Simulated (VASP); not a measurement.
# TiAs (P6_3/mmc) in VASP: notebook, part 2 of 2

VASP 6.6.1. Earlier steps stand in the parts before.

### Step 3. Single point, r2SCAN

This run uses another cell than the first one, of 17.66 Å³/atom.

Contents of POSCAR:

```
TiAs
1.0
    3.6801875022      0.0000000000      0.0000000000
   -1.8400937511      3.1871358676      0.0000000000
    0.0000000000      0.0000000000      6.0236670400
Ti As
2 2
Direct
    0.0000000000      0.0000000000      0.5000000000
    0.0000000000      0.0000000000      0.0000000000
    0.6666666700      0.3333333300      0.7500000000
    0.3333333300      0.6666666700      0.2500000000
```

Contents of INCAR.step1:

```
PREC = Accurate
ENCUT = 550
ISMEAR = 0
SIGMA = 0.1
LREAL = False
LASPH = True
NELM = 120
NBANDS = 25
GGA = PE
ALGO = Normal
EDIFF = 1E-5
LWAVE = True
LCHARG = False
GGA_COMPAT = False
```

Contents of INCAR.step2:

```
PREC = Accurate
ENCUT = 550
EDIFF = 1E-6
ISMEAR = 0
SIGMA = 0.1
LREAL = False
LASPH = True
NELM = 120
ALGO = Normal
ISIF = 2
LWAVE = False
LCHARG = False
METAGGA = R2SCAN
LMIXTAU = True
NBANDS = 25
ISTART = 1
GGA_COMPAT = False
```

Contents of KPOINTS:

```
Automatic mesh
0
Gamma
  6 6 4
```

Potentials or basis: VASP PAW PBE potentials, release 64 (Ti_sv, As).

On the command line:

```sh
$ cat potpaw_PBE.64/Ti_sv/POTCAR potpaw_PBE.64/As/POTCAR > POTCAR
$ cp INCAR.step1 INCAR
$ mpirun -np 1 vasp_std > vasp.out
$ cp INCAR.step2 INCAR
$ mpirun -np 1 vasp_std > vasp.out
```

OUTCAR:

```text
PREC = Accurate
   ENCUT = 550
   EDIFF = 1E-6
   ISMEAR = 0
   LREAL = False
   LASPH = True
   NELM = 120
   ISIF = 2
   METAGGA = R2SCAN
   ISTART = 1

 ion  position               nearest neighbor table
   1  0.000  0.000  0.500-   3 2.60   4 2.60   3 2.60   4 2.60   3 2.60   4 2.60
   2  0.000  0.000  0.000-   3 2.60   4 2.60   3 2.60   4 2.60   3 2.60   4 2.60
   3  0.667  0.333  0.750-   1 2.60   2 2.60   1 2.60   2 2.60   1 2.60   2 2.60
   4  0.333  0.667  0.250-   1 2.60   2 2.60   1 2.60   2 2.60   1 2.60   2 2.60

[... 784 lines left out ...]
  Direction    XX          YY          ZZ          XY          YZ          ZX
  --------------------------------------------------------------------------------------
  -------------------------------------------------------------------------------------
  Total       -0.1222323     -0.1222323      0.3228310      0.0000000     -0.0000000     -0.0000000
  in kB       -2.7718212     -2.7718212      7.3207291      0.0000000     -0.0000000     -0.0000000
  external PRESSURE =       0.5923622 kB  Pullay stress =       0.0000000 kB

 VOLUME and BASIS-vectors are now :
 -----------------------------------------------------------------------------
  energy-cutoff  :      550.00
  volume of cell :       70.65
      direct lattice vectors                 reciprocal lattice vectors
     3.680187502  0.000000000  0.000000000     0.271725286  0.156880667  0.000000000
    -1.840093751  3.187135868  0.000000000     0.000000000  0.313761334  0.000000000
     0.000000000  0.000000000  6.023667040     0.000000000  0.000000000  0.166011832

 POSITION                                       TOTAL-FORCE (eV/Angst)
 -----------------------------------------------------------------------------------
      0.00000      0.00000      3.01183        -0.000000      0.000000      0.000000
      0.00000      0.00000      0.00000        -0.000000      0.000000      0.000000
      1.84009      1.06238      4.51775         0.000000     -0.000000     -0.000000
     -0.00000      2.12476      1.50592        -0.000000      0.000000      0.000000
 -----------------------------------------------------------------------------------
    total drift:                               -0.000000     -0.000000      0.000000

  FREE ENERGIE OF THE ION-ELECTRON SYSTEM (eV)
  ---------------------------------------------------
  free  energy   TOTEN  =       -59.5675013218 eV

  energy  without entropy=      -59.5498597521  energy(sigma->0) =      -59.55868054
```

OUTCAR.step1:

```text
PREC = Accurate
   ENCUT = 550
   ISMEAR = 0
   LREAL = False
   LASPH = True
[... 812 lines left out ...]
      0.00000      0.00000      3.01183        -0.000000     -0.000000     -0.000000
      0.00000      0.00000      0.00000        -0.000000     -0.000000     -0.000000
      1.84009      1.06238      4.51775         0.000000     -0.000000      0.000000
     -0.00000      2.12476      1.50592        -0.000000      0.000000     -0.000000
 -----------------------------------------------------------------------------------
    total drift:                               -0.000000      0.000000      0.000000

  FREE ENERGIE OF THE ION-ELECTRON SYSTEM (eV)
  ---------------------------------------------------
  free  energy   TOTEN  =       -28.6662338297 eV

  energy  without entropy=      -28.6484235652  energy(sigma->0) =      -28.65732870
```

OSZICAR.step1:

```text
N       E                     dE             d eps       ncg     rms          rms(c)
DAV:   1     0.363995666994E+03    0.36400E+03   -0.16916E+04  1050   0.151E+03
DAV:   2     0.638558866421E+01   -0.35761E+03   -0.34608E+03  1062   0.438E+02
DAV:   3    -0.303044592229E+02   -0.36690E+02   -0.36006E+02  1737   0.124E+02
DAV:   4    -0.328137602791E+02   -0.25093E+01   -0.24949E+01  1423   0.278E+01
DAV:   5    -0.329500632197E+02   -0.13630E+00   -0.13628E+00  1519   0.537E+00    0.154E+01
DAV:   6    -0.289102112907E+02    0.40399E+01   -0.24749E+01  1308   0.413E+01    0.471E+00
DAV:   7    -0.286910114494E+02    0.21920E+00   -0.30885E+00  1310   0.151E+01    0.312E+00
DAV:   8    -0.286909424283E+02    0.69021E-04   -0.47228E-01  1476   0.551E+00    0.130E+00
DAV:   9    -0.286655686946E+02    0.25374E-01   -0.14270E-01  1284   0.338E+00    0.294E-01
DAV:  10    -0.286661461790E+02   -0.57748E-03   -0.45411E-03  1559   0.504E-01    0.898E-02
DAV:  11    -0.286662784451E+02   -0.13227E-03   -0.10988E-03  1551   0.214E-01    0.675E-02
DAV:  12    -0.286662370058E+02    0.41439E-04   -0.21211E-04  1335   0.121E-01    0.748E-03
DAV:  13    -0.286662338297E+02    0.31761E-05   -0.56737E-06   829   0.255E-02
   1 F= -.28666234E+02 E0= -.28657329E+02  d E =-.178103E-01
```

Run time: 2.8 min. Hardware: 1 thread of Intel Xeon (Emerald Rapids), shared host; peak memory 0.21 GiB.

What came out:

```
Free energy            : -59.5675 eV
Pressure               : 0.1 GPa
Band gap on the k mesh : zero (bands 17 and 18 overlap by 0.79 eV)
```

Caveat: the PAW data sets were made with another functional, which shifts forces and pressure a little.
